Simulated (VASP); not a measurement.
# NbMoW in VASP: further runs

Runs on NbMoW. Level: PBEsol. Tasks: single point.

Program: VASP 6.6.1. These are calculated values, not measurements. Logs are shortened: lines on timing, memory, paths and dates and some standing lists are left out, and cuts for length are marked.

## (1) The cell of the first run

Symmetry: Fmm2, No. 42, orthorhombic system. The conventional cell has a = 3.271 Å, b = 4.635 Å, c = 13.883 Å, α = 90.00°, β = 90.00°, γ = 90.00°. Within 3.6 Å of W (site symmetry mm2) lie 4 Mo at 2.76 to 3.21 Å and 6 W at 2.84 to 3.27 Å and 4 Nb at 2.88 to 3.31 Å. Within 3.6 Å of Mo (site symmetry mm2) lie 4 W at 2.76 to 3.21 Å and 6 Mo at 2.84 to 3.27 Å and 4 Nb at 2.87 to 3.30 Å. Nb (site symmetry mm2) has 6 Nb at 2.84 to 3.27 Å and 4 Mo at 2.87 to 3.30 Å and 4 W at 2.88 to 3.31 Å within 3.7 Å.

## (2) Single point, PBEsol (17.55 Å³/atom)

The input, INCAR:

```
ALGO = Normal
EDIFF = 1E-6
ENCUT = 500
GGA = PS
GGA_COMPAT = False
ISIF = 2
ISMEAR = -1
LASPH = True
LCHARG = False
LREAL = False
LWAVE = False
NBANDS = 28
NELM = 120
PREC = Accurate
SIGMA = 0.05
```

The input, KPOINTS:

```
k-points
0
Gamma
  10 10 10
```

The input, POSCAR:

```
NbMoW
1.0
    0.0000000000      2.3177451634      6.9416984285
    1.6357477317      0.0000000000      6.9416984285
    1.6357477317      2.3177451634      0.0000000000
W Mo Nb
1 1 1
Direct
    0.6630704200      0.6630704200      0.3369295800
    0.0032510500      0.0032510500      0.9967489500
    0.3336775400      0.3336775400      0.6663224600
```

Potentials or basis: VASP PAW PBE potentials, release 64 (W_sv, Mo_sv, Nb_sv).

On the command line:

```sh
$ cat potpaw_PBE.64/W_sv/POTCAR potpaw_PBE.64/Mo_sv/POTCAR potpaw_PBE.64/Nb_sv/POTCAR > POTCAR
$ mpirun -np 1 vasp_std > vasp.out
```

OUTCAR:

```text
EDIFF = 1E-6
   ENCUT = 500
   GGA = PS
   ISIF = 2
   ISMEAR = -1
   LASPH = True
   LREAL = False
   NELM = 120
   PREC = Accurate

 ion  position               nearest neighbor table
   1  0.663  0.663  0.337-   2 2.76   2 2.76   3 2.88   3 2.88   2 3.21   2 3.21
   2  0.003  0.003  0.997-   1 2.76   1 2.76   3 2.87   3 2.87   1 3.21   1 3.21
   3  0.334  0.334  0.666-   2 2.87   2 2.87   1 2.88   1 2.88

  LATTYP: Found a face centered orthorhombic cell.
 ALAT       =     3.2714954634
 B/A-ratio  =     1.4169331361
 C/A-ratio  =     4.2437463271

  Lattice vectors:

 A1 = (   0.0000000000,   2.3177451634,   6.9416984285)
 A2 = (   1.6357477317,   0.0000000000,   6.9416984285)
 A3 = (   1.6357477317,   2.3177451634,   0.0000000000)

Analysis of symmetry for initial positions (statically):
=====================================================================
 Subroutine PRICEL returns:
 Original cell was already a primitive cell.

 Routine SETGRP: Setting up the symmetry group for a
 face centered orthorhombic supercell.

 Subroutine GETGRP returns: Found  4 space group operations
 (whereof  4 operations were pure point group operations)
 out of a pool of  8 trial point group operations.

The static configuration has the point symmetry C_2v.

Analysis of symmetry for dynamics (positions and initial velocities):
=====================================================================
 Subroutine PRICEL returns:
 Original cell was already a primitive cell.

 Routine SETGRP: Setting up the symmetry group for a
 face centered orthorhombic supercell.

 Subroutine GETGRP returns: Found  4 space group operations
 (whereof  4 operations were pure point group operations)
 out of a pool of  8 trial point group operations.

The dynamic configuration has the point symmetry C_2v.

 Subroutine INISYM returns: Found  4 space group operations
 (whereof  4 operations are pure point group operations),
 and found     1 'primitive' translations

----------------------------------------------------------------------------------------

                                     Primitive cell

  volume of cell :      52.6354

  direct lattice vectors                    reciprocal lattice vectors
     0.000000000  2.317745163  6.941698428    -0.305670606  0.215726909  0.072028482
     1.635747732  0.000000000  6.941698428     0.305670606 -0.215726909  0.072028482
     1.635747732  2.317745163  0.000000000     0.305670606  0.215726909 -0.072028482

  length of vectors
     7.318409644  7.131819383  2.836831557     0.380999633  0.380999633  0.380999633

  position of ions in fractional coordinates (direct lattice)
     0.663070420  0.663070420  0.336929580
     0.003251050  0.003251050  0.996748950
     0.333677540  0.333677540  0.666322460

  ion indices of the primitive-cell ions
   primitive index   ion index
                 1           1
                 2           2
                 3           3

----------------------------------------------------------------------------------------

 KPOINTS: k-points

Automatic generation of k-mesh.
 Grid dimensions read from file:
 generate k-points for:   10   10   10

 Generating k-lattice:

  Cartesian coordinates                     Fractional coordinates (reciprocal lattice)
    -0.030567061  0.021572691  0.007202848     0.100000000  0.000000000  0.000000000
     0.030567061 -0.021572691  0.007202848     0.000000000  0.100000000 -0.000000000
     0.030567061  0.021572691 -0.007202848     0.000000000 -0.000000000  0.100000000

  Length of vectors
     0.038099963  0.038099963  0.038099963

  Shift w.r.t. Gamma in fractional coordinates (k-lattice)
     0.000000000  0.000000000  0.000000000

 Subroutine IBZKPT returns following result:
 ===========================================

 Found    171 irreducible k-points:

 Following reciprocal coordinates:
            Coordinates               Weight
  0.000000  0.000000  0.000000      1.000000
  0.100000 -0.000000 -0.000000      8.000000
  0.200000 -0.000000 -0.000000      8.000000
  0.300000 -0.000000 -0.000000      8.000000
  0.400000  0.000000 -0.000000      8.000000
  0.500000  0.000000  0.000000      4.000000
[... 16 lines left out ...]
  0.300000  0.300000  0.000000      2.000000
  0.400000  0.300000  0.000000      8.000000
 [... further k-points ...]
   k-points           NKPTS =    171   k-points in BZ     NKDIM =    171   number of bands    NBANDS=     28
   number of dos      NEDOS =    301   number of ions     NIONS =      3
   total plane-waves  NPLWV =  69984
   dimension x,y,z NGX =    54 NGY =   54 NGZ =   24
   dimension x,y,z NGXF=   108 NGYF=  108 NGZF=   48
   ions per type =               1   1   1
   NGX,Y,Z   is equivalent  to a cutoff of  12.27, 12.59, 14.06 a.u.
   NGXF,Y,Z  is equivalent  to a cutoff of  24.53, 25.18, 28.13 a.u.
 SYSTEM =  unknown system
   PREC   = accura    normal or accurate (medium, high low for compatibility)
   ISTART =      0    job   : 0-new  1-cont  2-samecut
   ICHARG =      2    charge: 1-file 2-atom 10-const
   ISPIN  =      1    spin polarized calculation?
   LNONCOLLINEAR =      F non collinear calculations
   LSORBIT =      F    spin-orbit coupling
   LASPH  =      T    aspherical Exc in radial PAW
   ENCUT  =  500.0 eV  36.75 Ry    6.06 a.u.  13.34 13.00  5.17*2*pi/ulx,y,z
   NELM   =    120;   NELMIN=  2; NELMDL= -5     # of ELM steps
   EDIFF  = 0.1E-05   stopping-criterion for ELM
   LREAL  =      F    real-space projection
[... 7 lines left out ...]
   TEBEG  =    0.0;   TEEND  =   0.0 temperature during run
   PSTRESS=    0.0 pullay stress
   NELECT =      41.0000    total number of electrons
   NUPDOWN=      -1.0000    fix difference up-down
   EMIN   =  10.00;   EMAX   =-10.00  energy-range for DOS
   EFERMI =   0.00;   METHOD = LEGACY
   ISMEAR =    -1;   SIGMA  =   0.05  broadening in eV -4-tet -1-fermi 0-gaus
   EFERMI_NEDOS =   21; number of points for ismear=-14 and -15
   IALGO  =     38    algorithm
   IMIX   =      4    mixing-type and parameters
     AMIX     =   0.40;   BMIX     =  1.00
     AMIX_MAG =   1.60;   BMIX_MAG =  1.00
  volume/ion in A,a.u.               =      17.55       118.40
  Fermi-wavevector in a.u.,A,eV,Ry     =   1.506296  2.846486 30.870617  2.268926
  Thomas-Fermi vector in A             =   2.617032
   LORBIT       =      0    0 simple, 1 ext, 2 COOP (PROOUT), +10 PAW based schemes
   GGA     = PS    functional components
   LHFCALC =     F    Hartree Fock is set to
   AEXX    =    0.0000 exact exchange contribution
   IVDW    =     0    specifies the selected vdW correction
   LEPSILON=     F    determine dielectric tensor
   LRPA    =     F    only Hartree local field effects (RPA)
 non-spin polarized calculation
  energy-cutoff  :      500.00
  volume of cell :       52.64
 maximum number of plane-waves:      1355
 NGX is ok and might be reduce to    54
   NGX = 27   NGY = 25   NGZ = 11

 number of electron      41.0000000 magnetization

 Free energy of the ion-electron system (eV)
  ---------------------------------------------------
  ext. energy  EPLUGINS =         0.00000000
  ---------------------------------------------------
  free energy    TOTEN  =       -36.48020272 eV

  energy without entropy =      -36.46717390  energy(sigma->0) =      -36.47368831

 E-fermi :  10.4473     XC(G=0): -12.9477

 val. band max:       10.4459343427   @ k =  -0.3000   0.3000   0.0000
 cond. band min:      10.4596428200   @ k =   0.4000   0.3000   0.1000
 fundamental gap:      0.0137084774
 Fermi energy:        10.4473213196

 k-point     1 :       0.0000    0.0000    0.0000
  band No.  band energies     occupation
      1     -63.3267      2.00000
      2     -50.2504      2.00000
      3     -43.9058      2.00000
      4     -27.5479      2.00000
      5     -27.2379      2.00000
      6     -27.0666      2.00000
[... 20 lines left out ...]
     27      13.4421      0.00000
     28      13.6526      0.00000

 k-point     2 :       0.1000   -0.0000   -0.0000
  band No.  band energies     occupation
      1     -63.3226      2.00000
      2     -50.2425      2.00000
      3     -43.8931      2.00000
      4     -27.5394      2.00000
      5     -27.2767      2.00000
      6     -27.0985      2.00000
[... 20 lines left out ...]
     27      13.5095      0.00000
     28      14.0101      0.00000

 k-point     3 :       0.2000   -0.0000   -0.0000
  band No.  band energies     occupation
      1     -63.3120      2.00000
      2     -50.2216      2.00000
      3     -43.8595      2.00000
      4     -27.5173      2.00000
      5     -27.4178      2.00000
      6     -27.1392      2.00000
[... 20 lines left out ...]
     27      13.6505      0.00000
     28      14.0237      0.00000

 k-point     4 :       0.3000   -0.0000   -0.0000
  band No.  band energies     occupation
      1     -63.2988      2.00000
      2     -50.1956      2.00000
      3     -43.8176      2.00000
      4     -27.6164      2.00000
      5     -27.4893      2.00000
      6     -27.1595      2.00000
[... 20 lines left out ...]
     27      13.8761      0.00000
     28      14.0356      0.00000

 k-point     5 :       0.4000    0.0000   -0.0000
  band No.  band energies     occupation
      1     -63.2880      2.00000
      2     -50.1745      2.00000
      3     -43.7834      2.00000
      4     -27.7779      2.00000
      5     -27.4671      2.00000
      6     -27.1699      2.00000
[... 20 lines left out ...]
     27      14.2932      0.00000
     28      14.7263      0.00000

 k-point     6 :       0.5000    0.0000    0.0000
  band No.  band energies     occupation
      1     -63.2839      2.00000
      2     -50.1664      2.00000
      3     -43.7703      2.00000
      4     -27.8391      2.00000
      5     -27.4586      2.00000
      6     -27.1733      2.00000
[... 463 lines left out ...]
      5     -27.4586      2.00000
      6     -27.1733      2.00000
[... 20 lines left out ...]
     27      14.4783      0.00000
     28      15.6814      0.00000

 k-point    22 :      -0.2000    0.2000    0.0000
  band No.  band energies     occupation
      1     -63.2880      2.00000
      2     -50.1745      2.00000
      3     -43.7834      2.00000
      4     -27.7780      2.00000
      5     -27.4673      2.00000
      6     -27.1700      2.00000
[... 20 lines left out ...]
     27      14.3808      0.00000
     28      14.7783      0.00000

 k-point    23 :       0.3000    0.3000    0.0000
  band No.  band energies     occupation
      1     -63.3267      2.00000
      2     -50.2504      2.00000
      3     -43.9058      2.00000
      4     -27.5493      2.00000
      5     -27.2379      2.00000
      6     -27.0666      2.00000
[... 20 lines left out ...]
     27      13.1080      0.00000
     28      13.3823      0.00000

 k-point    24 :       0.4000    0.3000    0.0000
  band No.  band energies     occupation
      1     -63.3226      2.00000
      2     -50.2425      2.00000
      3     -43.8931      2.00000
      4     -27.5408      2.00000
      5     -27.2766      2.00000
      6     -27.0985      2.00000
[... 20 lines left out ...]
     27      13.1729      0.00000
     28      13.4093      0.00000

 [... further k-points ...]

------------------------ aborting loop because EDIFF is reached ----------------------------------------

  FORCE on cell =-STRESS in cart. coord.  units (eV):
  Direction    XX          YY          ZZ          XY          YZ          ZX
  --------------------------------------------------------------------------------------
  -------------------------------------------------------------------------------------
  Total       -6.2788814     -6.1409794     -6.2996371      0.0000000      0.0000000      0.0000000
  in kB     -191.1239520   -186.9263281   -191.7557367      0.0000000      0.0000000      0.0000000
  external PRESSURE =    -189.9353389 kB  Pullay stress =       0.0000000 kB

 VOLUME and BASIS-vectors are now :
 -----------------------------------------------------------------------------
  energy-cutoff  :      500.00
  volume of cell :       52.64
      direct lattice vectors                 reciprocal lattice vectors
     0.000000000  2.317745163  6.941698428    -0.305670606  0.215726909  0.072028482
     1.635747732  0.000000000  6.941698428     0.305670606 -0.215726909  0.072028482
     1.635747732  2.317745163  0.000000000     0.305670606  0.215726909 -0.072028482

 POSITION                                       TOTAL-FORCE (eV/Angst)
 -----------------------------------------------------------------------------------
      1.63575      2.31775      9.20567         0.000000      0.000000      0.044783
      1.63575      2.31775      0.04514         0.000000      0.000000      0.020812
      1.63575      2.31775      4.63258         0.000000      0.000000     -0.065596
 -----------------------------------------------------------------------------------
    total drift:                               -0.000006     -0.000003     -0.000361

  FREE ENERGIE OF THE ION-ELECTRON SYSTEM (eV)
  ---------------------------------------------------
  free  energy   TOTEN  =       -36.4802027230 eV

  energy  without entropy=      -36.4671739005  energy(sigma->0) =      -36.47368831
```

It took 14 min on 1 thread of Oxide Virtual Turin-like, shared host; peak memory 0.39 GiB.

What came out:

| Item | Value |
| --- | --- |
| Free energy | -36.4802 eV |
| Pressure | -19.0 GPa |
| Largest force | 0.066 eV/Å |
| Band gap on the k mesh | zero (an odd number of electrons rules out a gap without spin polarisation) |

Forces in eV/Å, atoms in the order of the input:
```
W    0.000  0.000  0.045
Mo   0.000  0.000  0.021
Nb   0.000  0.000 -0.066
```

Stress tensor (GPa, compression positive):
```
-19.11   0.00   0.00
  0.00 -18.69   0.00
  0.00   0.00 -19.18
```

Caveat: the cell stands under tension; the PAW data sets were made with another functional, which shifts forces and pressure a little; spin-orbit coupling is left out, which moves the levels of the heavy elements.

(Continued in part 2 of 2.)
